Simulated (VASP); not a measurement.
# TiAs (Cc) in VASP: single point with PBEsol

Aim: the single point of TiAs with PBEsol.

Everything below comes from runs of VASP 6.6.1. Logs are shortened: lines on timing, memory, paths and dates and some standing lists are left out, and cuts for length are marked.

### Step 1. The cell of the first run

It takes space group Cc (No. 9, monoclinic). Conventional cell: a = 3.849 Å, b = 6.607 Å, c = 6.182 Å, α = 90.00°, β = 90.70°, γ = 90.00°. Ti (site symmetry 1) has 6 As at 2.59 to 2.83 Å and 2 Ti at 3.09 Å within 3.4 Å. Within 3.4 Å of As (site symmetry 1) lie 6 Ti at 2.59 to 2.83 Å.

### Step 2. Single point, PBEsol (strained and its atoms moved)

INCAR

```
SYSTEM = TiAs
PREC = Accurate ; ENCUT = 520
EDIFF = 1E-6 ; ISMEAR = 0
SIGMA = 0.1 ; LREAL = .FALSE.
LASPH = .TRUE. ; NELM = 100
ALGO = Normal ; ISIF = 2
LWAVE = .FALSE. ; LCHARG = .TRUE.
GGA = PS ; LELF = .TRUE.
LVHAR = .TRUE. ; NBANDS = 25
```

KPOINTS

```
regular mesh
0
G
  12 12 6
  0 0 0
```

POSCAR

```
TiAs
1.0
    3.8489977029      0.0000000000      0.0234427944
   -1.9244988515      3.3035619408     -0.0117213972
    0.0383707590      0.0000000000      6.1814871164
Ti As
2 2
Direct
    0.0042798482      0.0002450502      0.4963896493
    0.0040347979     -0.0002450502     -0.0036103507
    0.6411221245      0.2905588851      0.7536103507
    0.3505632294      0.7094411149      0.2536103507
```

Potentials or basis: VASP PAW PBE potentials, release 64 (Ti_sv, As).

Command:

```sh
cat potpaw_PBE.64/Ti_sv/POTCAR potpaw_PBE.64/As/POTCAR > POTCAR
mpirun -np 1 vasp_std > vasp.out
```

OUTCAR:

```text
SYSTEM = TiAs
   PREC = Accurate
   ENCUT = 520
   EDIFF = 1E-6
   ISMEAR = 0
   LREAL = .FALSE.
   LASPH = .TRUE.
   NELM = 100
   ISIF = 2
   GGA = PS

 ion  position               nearest neighbor table
   1  0.004  0.000  0.496-   4 2.59   4 2.66   3 2.67   3 2.68   4 2.78   3 2.83
   2  0.004  1.000  0.996-   3 2.59   3 2.66   4 2.67   4 2.68   3 2.78   4 2.83
   3  0.641  0.291  0.754-   2 2.59   2 2.66   1 2.67   1 2.68   2 2.78   1 2.83
   4  0.351  0.709  0.254-   1 2.59   1 2.66   2 2.67   2 2.68   1 2.78   2 2.83

  LATTYP: Found a base centered monoclinic cell.
 ALAT       =     3.8490690929
 B/A-ratio  =     1.7165511250
 C/A-ratio  =     1.6060003229
 COS(beta)  =    -0.0122975251

  Lattice vectors:

 A1 = (  -1.9244988515,   3.3035619408,  -0.0117213972)
 A2 = (  -1.9244988514,  -3.3035619408,  -0.0117213972)
 A3 = (   0.0383707590,   0.0000000000,   6.1814871164)

Analysis of symmetry for initial positions (statically):
=====================================================================
 Subroutine PRICEL returns:
 Original cell was already a primitive cell.

 Routine SETGRP: Setting up the symmetry group for a
 base centered monoclinic supercell.

 Subroutine GETGRP returns: Found  2 space group operations
 (whereof  1 operations were pure point group operations)
 out of a pool of  4 trial point group operations.

The static configuration has the point symmetry C_1 .
 The point group associated with its full space group is C_1h.

Analysis of symmetry for dynamics (positions and initial velocities):
=====================================================================
 Subroutine PRICEL returns:
 Original cell was already a primitive cell.

 Routine SETGRP: Setting up the symmetry group for a
 base centered monoclinic supercell.

 Subroutine GETGRP returns: Found  2 space group operations
 (whereof  1 operations were pure point group operations)
 out of a pool of  4 trial point group operations.

The dynamic configuration has the point symmetry C_1 .
 The point group associated with its full space group is C_1h.

 Subroutine INISYM returns: Found  2 space group operations
 (whereof  1 operations are pure point group operations),
 and found     1 'primitive' translations

----------------------------------------------------------------------------------------

                                     Primitive cell

  volume of cell :      78.5971
[... 87 lines left out ...]
   ISPIN  =      1    spin polarized calculation?
   LNONCOLLINEAR =      F non collinear calculations
   LSORBIT =      F    spin-orbit coupling
   LASPH  =      T    aspherical Exc in radial PAW
   ENCUT  =  520.0 eV  38.22 Ry    6.18 a.u.   7.16  7.11 11.49*2*pi/ulx,y,z
   NELM   =    100;   NELMIN=  2; NELMDL= -5     # of ELM steps
   EDIFF  = 0.1E-05   stopping-criterion for ELM
   LREAL  =      F    real-space projection
   EDIFFG = 0.1E-04   stopping-criterion for IOM
   NSW    =      0    number of steps for IOM
   IBRION =     -1    ionic relax: 0-MD 1-quasi-New 2-CG
   NFREE  =      0    steps in history (QN), initial steepest desc. (CG)
   ISIF   =      2    stress and relaxation
   ISYM   =      2    0-nonsym 1-usesym 2-fastsym
   POTIM  = 0.5000    time-step for ionic-motion
   TEBEG  =    0.0;   TEEND  =   0.0 temperature during run
   PSTRESS=    0.0 pullay stress
   NELECT =      34.0000    total number of electrons
   NUPDOWN=      -1.0000    fix difference up-down
   EMIN   =  10.00;   EMAX   =-10.00  energy-range for DOS
   EFERMI =   0.00;   METHOD = LEGACY
   ISMEAR =     0;   SIGMA  =   0.10  broadening in eV -4-tet -1-fermi 0-gaus
   EFERMI_NEDOS =   21; number of points for ismear=-14 and -15
   IALGO  =     38    algorithm
   IMIX   =      4    mixing-type and parameters
     AMIX     =   0.40;   BMIX     =  1.00
     AMIX_MAG =   1.60;   BMIX_MAG =  1.00
  volume/ion in A,a.u.               =      19.65       132.60
  Fermi-wavevector in a.u.,A,eV,Ry     =   1.238128  2.339723 20.857204  1.532961
  Thomas-Fermi vector in A             =   2.372666
   LORBIT       =      0    0 simple, 1 ext, 2 COOP (PROOUT), +10 PAW based schemes
   GGA     = PS    functional components
   LHFCALC =     F    Hartree Fock is set to
   AEXX    =    0.0000 exact exchange contribution
   IVDW    =     0    specifies the selected vdW correction
   LEPSILON=     F    determine dielectric tensor
   LRPA    =     F    only Hartree local field effects (RPA)
 non-spin polarized calculation
 Gauss-broadening in eV      SIGMA  =   0.10
  energy-cutoff  :      520.00
  volume of cell :       78.60
 maximum number of plane-waves:      2134
 NGX is ok and might be reduce to    30
   NGX = 15   NGY = 15   NGZ = 23

 number of electron      33.9999996 magnetization

 Free energy of the ion-electron system (eV)
  ---------------------------------------------------
  ext. energy  EPLUGINS =         0.00000000
  ---------------------------------------------------
  free energy    TOTEN  =       -30.16190283 eV

  energy without entropy =      -30.14353251  energy(sigma->0) =      -30.15271767

 E-fermi :   6.4435     XC(G=0): -10.7300

 val. band max:        6.4408506731   @ k =  -0.2500  -0.4167   0.1667
 cond. band min:       6.4455133861   @ k =  -0.3333   0.1667   0.5000
 fundamental gap:      0.0046627130
 Fermi energy:         6.4434697001

 k-point     1 :       0.0000    0.0000    0.0000
  band No.  band energies     occupation
      1     -50.8880      2.00000
      2     -50.8681      2.00000
      3     -27.2984      2.00000
      4     -27.2906      2.00000
      5     -27.2763      2.00000
      6     -27.2667      2.00000
[... 661 lines left out ...]
     24       8.9729      0.00000
     25       9.4573      0.00000

 [... further k-points ...]
[... 5 lines left out ...]
  --------------------------------------------------------------------------------------
  -------------------------------------------------------------------------------------
  Total       -5.3203883     -6.7977220     -5.6085742      0.0000000      0.0000000     -0.6089026
  in kB     -108.4544205   -138.5693966   -114.3289979      0.0000000      0.0000000    -12.4122859
  external PRESSURE =    -120.4509383 kB  Pullay stress =       0.0000000 kB

 VOLUME and BASIS-vectors are now :
 -----------------------------------------------------------------------------
  energy-cutoff  :      520.00
  volume of cell :       78.60
      direct lattice vectors                 reciprocal lattice vectors
     3.848997703  0.000000000  0.023442794     0.259817720  0.151351786 -0.001612784
    -1.924498852  3.303561941 -0.011721397     0.000000000  0.302703572  0.000000000
     0.038370759  0.000000000  6.181487116    -0.000985338 -0.000000000  0.161779486

 POSITION                                       TOTAL-FORCE (eV/Angst)
 -----------------------------------------------------------------------------------
      0.03505      0.00081      3.06852        -0.230870      0.075735      0.206804
     -1.87027      3.30275      6.14755        -0.230870     -0.075735      0.206804
      1.93741      0.95988      4.67006         0.230870      0.804375     -0.206804
     -0.00627      2.34368      1.56759         0.230870     -0.804375     -0.206804
 -----------------------------------------------------------------------------------
    total drift:                                0.000136     -0.000019      0.000444

  FREE ENERGIE OF THE ION-ELECTRON SYSTEM (eV)
  ---------------------------------------------------
  free  energy   TOTEN  =       -30.1619028326 eV

  energy  without entropy=      -30.1435325144  energy(sigma->0) =      -30.15271767
```

OSZICAR:

```text
N       E                     dE             d eps       ncg     rms          rms(c)
DAV:   1     0.348539275846E+03    0.34854E+03   -0.16170E+04 12100   0.143E+03
DAV:   2     0.362729588066E+01   -0.34491E+03   -0.33477E+03 12263   0.421E+02
DAV:   3    -0.324742824481E+02   -0.36102E+02   -0.35333E+02 20198   0.121E+02
DAV:   4    -0.350092971330E+02   -0.25350E+01   -0.25184E+01 17491   0.272E+01
DAV:   5    -0.351465188896E+02   -0.13722E+00   -0.13719E+00 17092   0.517E+00    0.147E+01
DAV:   6    -0.305862038520E+02    0.45603E+01   -0.30405E+01 16146   0.428E+01    0.538E+00
DAV:   7    -0.302225157885E+02    0.36369E+00   -0.47278E+00 15706   0.173E+01    0.277E+00
DAV:   8    -0.302029165395E+02    0.19599E-01   -0.77855E-01 16074   0.677E+00    0.152E+00
DAV:   9    -0.301618160045E+02    0.41101E-01   -0.24976E-01 15605   0.435E+00    0.309E-01
DAV:  10    -0.301618671091E+02   -0.51105E-04   -0.76706E-03 17841   0.644E-01    0.117E-01
DAV:  11    -0.301620140718E+02   -0.14696E-03   -0.28750E-03 17366   0.333E-01    0.883E-02
DAV:  12    -0.301619073355E+02    0.10674E-03   -0.65944E-04 15380   0.202E-01    0.132E-02
DAV:  13    -0.301619030007E+02    0.43348E-05   -0.30097E-05 16811   0.522E-02    0.626E-03
DAV:  14    -0.301619028326E+02    0.16809E-06   -0.88385E-07 10686   0.912E-03
   1 F= -.30161903E+02 E0= -.30152718E+02  d E =-.183703E-01
```

Run time: 6.4 min. Hardware: 1 thread of Intel Xeon Platinum 8375C at 2.90GHz (Ice Lake), shared host; peak memory 0.51 GiB.

Results:

```yaml
Free_energy: -30.1619 eV
Pressure: -12.0 GPa
Largest_force: 0.862 eV/Å
Band_gap_on_the_k_mesh: zero (bands 17 and 18 overlap by 0.55 eV)
```

Forces in eV/Å, atoms in the order of the input:
```
Ti  -0.231  0.076  0.207
Ti  -0.231 -0.076  0.207
As   0.231  0.804 -0.207
As   0.231 -0.804 -0.207
```

Levels at points of the mesh, in eV from the Fermi level:
```csv
k point,band 14,band 15,band 16,band 17,band 18,band 19,band 20,band 21
"(0.00, 0.00, 0.00)",-1.21,-0.23,-0.20,-0.11,-0.08,0.36,0.74,0.83
"(0.50, 0.00, 0.00)",-2.96,-2.59,-1.41,-1.25,0.47,0.78,0.90,1.03
"(0.00, 0.50, 0.00)",-2.94,-2.47,-1.61,-1.33,0.70,0.80,0.88,1.14
"(0.00, 0.00, 0.50)",-2.02,-1.75,-1.75,0.25,0.25,0.40,0.40,0.80
"(0.50, 0.00, 0.50)",-2.46,-2.07,-2.01,-0.28,-0.23,0.95,0.96,1.25
"(0.00, 0.50, 0.50)",-2.41,-2.17,-2.17,-0.16,-0.16,1.01,1.01,1.32
```

Caveat: the cell differs from its parent crystal (strained and its atoms moved); the PAW data sets were made with another functional, which shifts forces and pressure a little.
